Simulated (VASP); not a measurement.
# BaPb3 (Pm-3m) in VASP: notebook

BaPb3 is run at these levels: PBEsol, LDA, PBEsol+D3(BJ); tasks: relaxation of cell and atoms.

All numbers are computed with VASP 6.6.1; they aren't measurements. Logs are shortened: lines on timing, memory, paths and dates and some standing lists are left out, and cuts for length are marked.

## Step 1: The cell of the first run

It takes space group Pm-3m (No. 221, cubic). The conventional cell has a = 5.124 Å, b = 5.124 Å, c = 5.124 Å, α = 90.00°, β = 90.00°, γ = 90.00°. Within 4.8 Å of Ba (site symmetry m-3m) lie 12 Pb at 3.62 Å. Pb (site symmetry 4/mmm) has 4 Ba at 3.62 Å and 8 Pb at 3.62 Å within 4.8 Å.

## Step 2: Relaxation of cell and atoms, PBEsol

INCAR

```
SYSTEM = BaPb3
ALGO = Normal
EDIFF = 1E-6
EDIFFG = -0.01
ENCUT = 600
GGA = PS
IBRION = 2
ISIF = 3
ISMEAR = -1
LASPH = .True.
LCHARG = .False.
LREAL = .False.
LWAVE = .False.
NELM = 100
NSW = 80
PREC = Accurate
SIGMA = 0.1
```

KPOINTS

```
k-points
0
Gamma
  4 4 4
  0 0 0
```

POSCAR

```
BaPb3
1.0
    5.1237790000      0.0000000000      0.0000000000
    0.0000000000      5.1237790000      0.0000000000
    0.0000000000      0.0000000000      5.1237790000
Ba Pb
1 3
Direct
    0.0000000000      0.0000000000      0.0000000000
    0.0000000000      0.5000000000      0.5000000000
    0.5000000000      0.0000000000      0.5000000000
    0.5000000000      0.5000000000      0.0000000000
```

Potentials or basis: VASP PAW PBE potentials, release 64 (Ba_sv, Pb_d).

Command:

```bash
> cat potpaw_PBE.64/Ba_sv/POTCAR potpaw_PBE.64/Pb_d/POTCAR > POTCAR
> mpirun -np 1 vasp_std > vasp.out
```

OUTCAR:

```text
SYSTEM = BaPb3
   EDIFF = 1E-6
   EDIFFG = -0.01
   ENCUT = 600
   GGA = PS
   IBRION = 2
   ISIF = 3
   ISMEAR = -1
   LASPH = .True.
   LREAL = .False.
   NELM = 100
   NSW = 80
   PREC = Accurate

 ion  position               nearest neighbor table
   1  0.000  0.000  0.000-   2 3.62   3 3.62   4 3.62   2 3.62   3 3.62   2 3.62   4 3.62   2 3.62
                             3 3.62   4 3.62   3 3.62   4 3.62
   2  0.000  0.500  0.500-   1 3.62   3 3.62   4 3.62   1 3.62   4 3.62   1 3.62   3 3.62   1 3.62
                             3 3.62   4 3.62   4 3.62   3 3.62
   3  0.500  0.000  0.500-   1 3.62   2 3.62   4 3.62   1 3.62   4 3.62   2 3.62   4 3.62   4 3.62
                             1 3.62   2 3.62   1 3.62   2 3.62
   4  0.500  0.500  0.000-   1 3.62   2 3.62   3 3.62   2 3.62   3 3.62   1 3.62   3 3.62   3 3.62
                             1 3.62   2 3.62   2 3.62   1 3.62

  LATTYP: Found a simple cubic cell.
 ALAT       =     5.1237790000

  Lattice vectors:

 A1 = (   5.1237790000,   0.0000000000,   0.0000000000)
 A2 = (   0.0000000000,   5.1237790000,   0.0000000000)
 A3 = (   0.0000000000,   0.0000000000,   5.1237790000)

Analysis of symmetry for initial positions (statically):
=====================================================================
 Subroutine PRICEL returns:
 Original cell was already a primitive cell.

 Routine SETGRP: Setting up the symmetry group for a
 simple cubic supercell.

 Subroutine GETGRP returns: Found 48 space group operations
 (whereof 48 operations were pure point group operations)
 out of a pool of 48 trial point group operations.

The static configuration has the point symmetry O_h .

Analysis of symmetry for dynamics (positions and initial velocities):
=====================================================================
 Subroutine PRICEL returns:
 Original cell was already a primitive cell.

 Routine SETGRP: Setting up the symmetry group for a
 simple cubic supercell.

 Subroutine GETGRP returns: Found 48 space group operations
 (whereof 48 operations were pure point group operations)
 out of a pool of 48 trial point group operations.

The dynamic configuration has the point symmetry O_h .

 Subroutine INISYM returns: Found 48 space group operations
 (whereof 48 operations are pure point group operations),
 and found     1 'primitive' translations

----------------------------------------------------------------------------------------

                                     Primitive cell

  volume of cell :     134.5151

  direct lattice vectors                    reciprocal lattice vectors
     5.123779000  0.000000000  0.000000000     0.195168449  0.000000000  0.000000000
     0.000000000  5.123779000  0.000000000     0.000000000  0.195168449  0.000000000
     0.000000000  0.000000000  5.123779000     0.000000000  0.000000000  0.195168449

  length of vectors
     5.123779000  5.123779000  5.123779000     0.195168449  0.195168449  0.195168449

  position of ions in fractional coordinates (direct lattice)
     0.000000000  0.000000000  0.000000000
     0.000000000  0.500000000  0.500000000
     0.500000000  0.000000000  0.500000000
     0.500000000  0.500000000  0.000000000

  ion indices of the primitive-cell ions
   primitive index   ion index
                 1           1
                 2           2
                 3           3
                 4           4

----------------------------------------------------------------------------------------

 KPOINTS: k-points

Automatic generation of k-mesh.
 Grid dimensions read from file:
 generate k-points for:    4    4    4

 Generating k-lattice:

  Cartesian coordinates                     Fractional coordinates (reciprocal lattice)
     0.048792112  0.000000000  0.000000000     0.250000000  0.000000000  0.000000000
     0.000000000  0.048792112  0.000000000     0.000000000  0.250000000  0.000000000
     0.000000000  0.000000000  0.048792112     0.000000000  0.000000000  0.250000000

  Length of vectors
     0.048792112  0.048792112  0.048792112

  Shift w.r.t. Gamma in fractional coordinates (k-lattice)
     0.000000000  0.000000000  0.000000000

 Subroutine IBZKPT returns following result:
 ===========================================

 Found     10 irreducible k-points:

 Following reciprocal coordinates:
            Coordinates               Weight
  0.000000  0.000000  0.000000      1.000000
  0.250000  0.000000  0.000000      6.000000
  0.500000  0.000000  0.000000      3.000000
  0.250000  0.250000  0.000000     12.000000
  0.500000  0.250000  0.000000     12.000000
  0.500000  0.500000  0.000000      3.000000
  0.250000  0.250000  0.250000      8.000000
  0.500000  0.250000  0.250000     12.000000
  0.500000  0.500000  0.250000      6.000000
  0.500000  0.500000  0.500000      1.000000
   k-points           NKPTS =     10   k-points in BZ     NKDIM =     10   number of bands    NBANDS=     31
   number of dos      NEDOS =    301   number of ions     NIONS =      4
   total plane-waves  NPLWV =  74088
   dimension x,y,z NGX =    42 NGY =   42 NGZ =   42
   dimension x,y,z NGXF=    84 NGYF=   84 NGZF=   84
   ions per type =               1   3
   NGX,Y,Z   is equivalent  to a cutoff of  13.63, 13.63, 13.63 a.u.
   NGXF,Y,Z  is equivalent  to a cutoff of  27.25, 27.25, 27.25 a.u.
 SYSTEM =  BaPb3
   PREC   = accura    normal or accurate (medium, high low for compatibility)
   ISTART =      0    job   : 0-new  1-cont  2-samecut
   ICHARG =      2    charge: 1-file 2-atom 10-const
   ISPIN  =      1    spin polarized calculation?
   LNONCOLLINEAR =      F non collinear calculations
   LSORBIT =      F    spin-orbit coupling
   LASPH  =      T    aspherical Exc in radial PAW
   ENCUT  =  600.0 eV  44.10 Ry    6.64 a.u.  10.23 10.23 10.23*2*pi/ulx,y,z
   NELM   =    100;   NELMIN=  2; NELMDL= -5     # of ELM steps
   EDIFF  = 0.1E-05   stopping-criterion for ELM
   LREAL  =      F    real-space projection
   EDIFFG = -.1E-01   stopping-criterion for IOM
   NSW    =     80    number of steps for IOM
   IBRION =      2    ionic relax: 0-MD 1-quasi-New 2-CG
   NFREE  =      1    steps in history (QN), initial steepest desc. (CG)
   ISIF   =      3    stress and relaxation
   ISYM   =      2    0-nonsym 1-usesym 2-fastsym
   POTIM  = 0.5000    time-step for ionic-motion
   TEBEG  =    0.0;   TEEND  =   0.0 temperature during run
   PSTRESS=    0.0 pullay stress
   NELECT =      52.0000    total number of electrons
   NUPDOWN=      -1.0000    fix difference up-down
   EMIN   =  10.00;   EMAX   =-10.00  energy-range for DOS
   EFERMI =   0.00;   METHOD = LEGACY
   ISMEAR =    -1;   SIGMA  =   0.10  broadening in eV -4-tet -1-fermi 0-gaus
   EFERMI_NEDOS =   21; number of points for ismear=-14 and -15
   IALGO  =     38    algorithm
   IMIX   =      4    mixing-type and parameters
     AMIX     =   0.40;   BMIX     =  1.00
     AMIX_MAG =   1.60;   BMIX_MAG =  1.00
  volume/ion in A,a.u.               =      33.63       226.94
  Fermi-wavevector in a.u.,A,eV,Ry     =   1.192575  2.253639 19.350671  1.422234
  Thomas-Fermi vector in A             =   2.328610
   LORBIT       =      0    0 simple, 1 ext, 2 COOP (PROOUT), +10 PAW based schemes
   GGA     = PS    functional components
   LHFCALC =     F    Hartree Fock is set to
   AEXX    =    0.0000 exact exchange contribution
   IVDW    =     0    specifies the selected vdW correction
   LEPSILON=     F    determine dielectric tensor
   LRPA    =     F    only Hartree local field effects (RPA)
 conjugate gradient relaxation of ions
 non-spin polarized calculation
  energy-cutoff  :      600.00
  volume of cell :      134.52
 maximum number of plane-waves:      4524
 NGX is ok and might be reduce to    42
   NGX = 21   NGY = 21   NGZ = 21

--------------------------------------- Ionic step        1  -------------------------------------------

 number of electron      51.9999986 magnetization

 Free energy of the ion-electron system (eV)
  ---------------------------------------------------
  ext. energy  EPLUGINS =         0.00000000
  ---------------------------------------------------
  free energy    TOTEN  =       -15.55968520 eV

  energy without entropy =      -15.45279113  energy(sigma->0) =      -15.50623817

 E-fermi :   5.4219     XC(G=0):  -9.8468

 val. band max:        5.3031990402   @ k =   0.5000   0.2500   0.0000
 cond. band min:       5.4794979446   @ k =   0.2500   0.2500   0.0000
 fundamental gap:      0.1762989044
 Fermi energy:         5.4218925082

 k-point     1 :       0.0000    0.0000    0.0000
  band No.  band energies     occupation
      1     -22.2512      2.00000
      2     -11.4346      2.00000
      3     -11.4346      2.00000
      4     -11.4346      2.00000
      5     -11.4148      2.00000
      6     -11.3233      2.00000
[... 329 lines left out ...]
     30       9.6788      0.00000
     31       9.6788      0.00000

------------------------ aborting loop because EDIFF is reached ----------------------------------------

  FORCE on cell =-STRESS in cart. coord.  units (eV):
  Direction    XX          YY          ZZ          XY          YZ          ZX
  --------------------------------------------------------------------------------------
  -------------------------------------------------------------------------------------
  Total       -1.2824617     -1.2824617     -1.2824617      0.0000000      0.0000000      0.0000000
  in kB      -15.2750910    -15.2750910    -15.2750910      0.0000000      0.0000000      0.0000000
  external PRESSURE =     -15.2750910 kB  Pullay stress =       0.0000000 kB

 VOLUME and BASIS-vectors are now :
 -----------------------------------------------------------------------------
  energy-cutoff  :      600.00
  volume of cell :      134.52
      direct lattice vectors                 reciprocal lattice vectors
     5.123779000  0.000000000  0.000000000     0.195168449  0.000000000  0.000000000
     0.000000000  5.123779000  0.000000000     0.000000000  0.195168449  0.000000000
     0.000000000  0.000000000  5.123779000     0.000000000  0.000000000  0.195168449

 POSITION                                       TOTAL-FORCE (eV/Angst)
 -----------------------------------------------------------------------------------
      0.00000      0.00000      0.00000         0.000000      0.000000      0.000000
      0.00000      2.56189      2.56189         0.000000      0.000000      0.000000
      2.56189      0.00000      2.56189         0.000000      0.000000      0.000000
      2.56189      2.56189      0.00000         0.000000      0.000000      0.000000
 -----------------------------------------------------------------------------------
    total drift:                                0.000000     -0.000000     -0.000000

  FREE ENERGIE OF THE ION-ELECTRON SYSTEM (eV)
  ---------------------------------------------------
  free  energy   TOTEN  =       -15.5596852004 eV

  energy  without entropy=      -15.4527911343  energy(sigma->0) =      -15.50623817

--------------------------------------- Ionic step        2  -------------------------------------------

 number of electron      52.0000021 magnetization

 Free energy of the ion-electron system (eV)
  ---------------------------------------------------
  ext. energy  EPLUGINS =         0.00000000
  ---------------------------------------------------
  free energy    TOTEN  =       -15.59063050 eV

  energy without entropy =      -15.48762344  energy(sigma->0) =      -15.53912697

 E-fermi :   5.8535     XC(G=0): -10.0622

 val. band max:        5.7908505195   @ k =   0.5000   0.0000   0.0000
 cond. band min:       5.9137301239   @ k =   0.2500   0.2500   0.0000
 fundamental gap:      0.1228796044
 Fermi energy:         5.8535039474

 k-point     1 :       0.0000    0.0000    0.0000
  band No.  band energies     occupation
      1     -21.7363      2.00000
      2     -11.0650      2.00000
      3     -11.0650      2.00000
      4     -11.0650      2.00000
      5     -11.0416      2.00000
      6     -10.9410      2.00000
[... 329 lines left out ...]
     30      10.2975      0.00000
     31      10.2975      0.00000

------------------------ aborting loop because EDIFF is reached ----------------------------------------

  FORCE on cell =-STRESS in cart. coord.  units (eV):
  Direction    XX          YY          ZZ          XY          YZ          ZX
  --------------------------------------------------------------------------------------
  -------------------------------------------------------------------------------------
  Total       -0.0180402     -0.0180402     -0.0180402      0.0000000     -0.0000000      0.0000000
  in kB       -0.2251601     -0.2251601     -0.2251601      0.0000000     -0.0000000      0.0000000
  external PRESSURE =      -0.2251601 kB  Pullay stress =       0.0000000 kB

 VOLUME and BASIS-vectors are now :
 -----------------------------------------------------------------------------
  energy-cutoff  :      600.00
  volume of cell :      128.37
      direct lattice vectors                 reciprocal lattice vectors
     5.044527775 -0.000000000  0.000000000     0.198234611 -0.000000000 -0.000000000
     0.000000000  5.044527775  0.000000000     0.000000000  0.198234611 -0.000000000
     0.000000000  0.000000000  5.044527775     0.000000000  0.000000000  0.198234611

 POSITION                                       TOTAL-FORCE (eV/Angst)
 -----------------------------------------------------------------------------------
      0.00000      0.00000      0.00000         0.000000     -0.000000      0.000000
      0.00000      2.52226      2.52226        -0.000000      0.000000      0.000000
      2.52226     -0.00000      2.52226         0.000000      0.000000      0.000000
      2.52226      2.52226      0.00000         0.000000     -0.000000      0.000000
 -----------------------------------------------------------------------------------
    total drift:                                0.000000     -0.000000     -0.000000

  FREE ENERGIE OF THE ION-ELECTRON SYSTEM (eV)
  ---------------------------------------------------
  free  energy   TOTEN  =       -15.5906304966 eV

  energy  without entropy=      -15.4876234361  energy(sigma->0) =      -15.53912697

 reached required accuracy - stopping structural energy minimisation
```

Wall time 58 s (1 thread of Intel Xeon 6975P-C (Granite Rapids), shared host); peak memory 0.28 GiB.

What came out:

```yaml
Free_energy: -15.5906 eV
Relaxed_volume: 32.09 Å³/atom
Relaxed_cell: a = 5.045 Å, b = 5.045 Å, c = 5.045 Å, α = 90.00°, β = 90.00°, γ = 90.00°
Space_group_after_relaxing_to_0.1_Å: Pm-3m (No. 221)
Energy_gained_by_relaxing: 7.7 meV/atom
Ionic_steps: 2
Pressure_after_relaxing: 0.0 GPa
Band_gap_on_the_k_mesh: zero (bands 26 and 27 overlap by 1.86 eV)
```

The path:
```tsv
step	energy change (eV)	largest force (eV/Å)	pressure (GPa)	volume (Å³)
1	0.0000	0.0000	-1.53	134.52
2	-0.0309	0.0000	-0.02	128.37
```

Final structure:
```
Ba Pb
1.0
     5.04453    0.00000    0.00000
     0.00000    5.04453    0.00000
     0.00000    0.00000    5.04453
Ba Pb
1 3
Direct
  0.00000 0.00000 0.00000
  0.00000 0.50000 0.50000
  0.50000 0.00000 0.50000
  0.50000 0.50000 0.00000
```

Caveat: the PAW data sets were made with another functional, which shifts forces and pressure a little; spin-orbit coupling is left out, which moves the levels of the heavy elements.

## Step 3: Relaxation of cell and atoms, LDA

INCAR

```
SYSTEM = BaPb3
PREC     = Accurate       ! precision mode
ENCUT    = 600            ! plane-wave cutoff, eV
EDIFF    = 1E-6           ! SCF threshold, eV
ISMEAR   = -1             ! smearing method
SIGMA    = 0.1            ! smearing width, eV
LREAL    = .FALSE.        ! projectors in reciprocal space
LASPH    = .TRUE.         ! aspherical terms in the spheres
NELM     = 80             ! most SCF steps
ALGO     = Normal         ! electronic algorithm
ISIF     = 3              ! what is computed and relaxed
LWAVE    = .FALSE.        ! write WAVECAR
LCHARG   = .FALSE.        ! write CHGCAR
GGA      = CA             ! functional
IBRION   = 2              ! ionic algorithm
NSW      = 80             ! ionic steps
EDIFFG   = -0.01          ! ionic threshold
```

KPOINTS

```
regular mesh
0
G
  4 4 4
  0 0 0
```

POSCAR is that of step 2.

Potentials or basis: VASP PAW LDA potentials, release 64 (Ba_sv, Pb_d).

Command:

```bash
> cat potpaw_LDA.64/Ba_sv/POTCAR potpaw_LDA.64/Pb_d/POTCAR > POTCAR
> mpirun -np 1 vasp_std > vasp.out
```

Run time: 51 s. Hardware: 1 thread of Intel Xeon 6975P-C (Granite Rapids), shared host; peak memory 0.24 GiB.

It converged, with:

* Free energy: -16.5945 eV
* Relaxed volume: 30.89 Å³/atom
* Relaxed cell: a = 4.981 Å, b = 4.981 Å, c = 4.981 Å, α = 90.00°, β = 90.00°, γ = 90.00°
* Space group after relaxing (to 0.1 Å): Pm-3m (No. 221)
* Energy gained by relaxing: 25.8 meV/atom
* Ionic steps: 3
* Pressure after relaxing: 0.0 GPa
* Band gap on the k mesh: zero (bands 26 and 27 overlap by 1.85 eV)

The path:
| step | energy change (eV) | largest force (eV/Å) | pressure (GPa) | volume (Å³) |
| --- | --- | --- | --- | --- |
| 1 | 0.0000 | 0.0000 | -2.81 | 134.52 |
| 2 | -0.1031 | 0.0000 | 0.07 | 123.37 |
| 3 | -0.1032 | 0.0000 | 0.01 | 123.58 |

Final structure:
```xyz
4
Lattice="4.9810 0.0000 0.0000 0.0000 4.9810 0.0000 0.0000 0.0000 4.9810" Properties=species:S:1:pos:R:3 pbc="T T T"
Ba    0.0000    0.0000    0.0000
Pb    0.0000    2.4905    2.4905
Pb    2.4905    0.0000    2.4905
Pb    2.4905    2.4905    0.0000
```

Levels at points of the mesh, in eV from the Fermi level:
| k point | band 24 | band 25 | band 26 | band 27 | band 28 | band 29 |
| --- | --- | --- | --- | --- | --- | --- |
| (0.00, 0.00, 0.00) | -2.01 | -2.01 | 1.76 | 1.76 | 1.76 | 2.47 |
| (0.50, 0.00, 0.00) | -2.01 | -1.15 | 0.03 | 0.61 | 0.61 | 1.05 |
| (0.50, 0.50, 0.00) | -1.07 | -0.79 | -0.79 | 0.42 | 0.86 | 0.86 |
| (0.50, 0.50, 0.50) | -1.99 | -1.99 | -1.99 | 3.59 | 4.33 | 4.33 |

Caveat: spin-orbit coupling is left out, which moves the levels of the heavy elements.

(Continued in part 2 of 2.)

The gap in the log of VASP goes by the Fermi energy; the results here count the filled bands.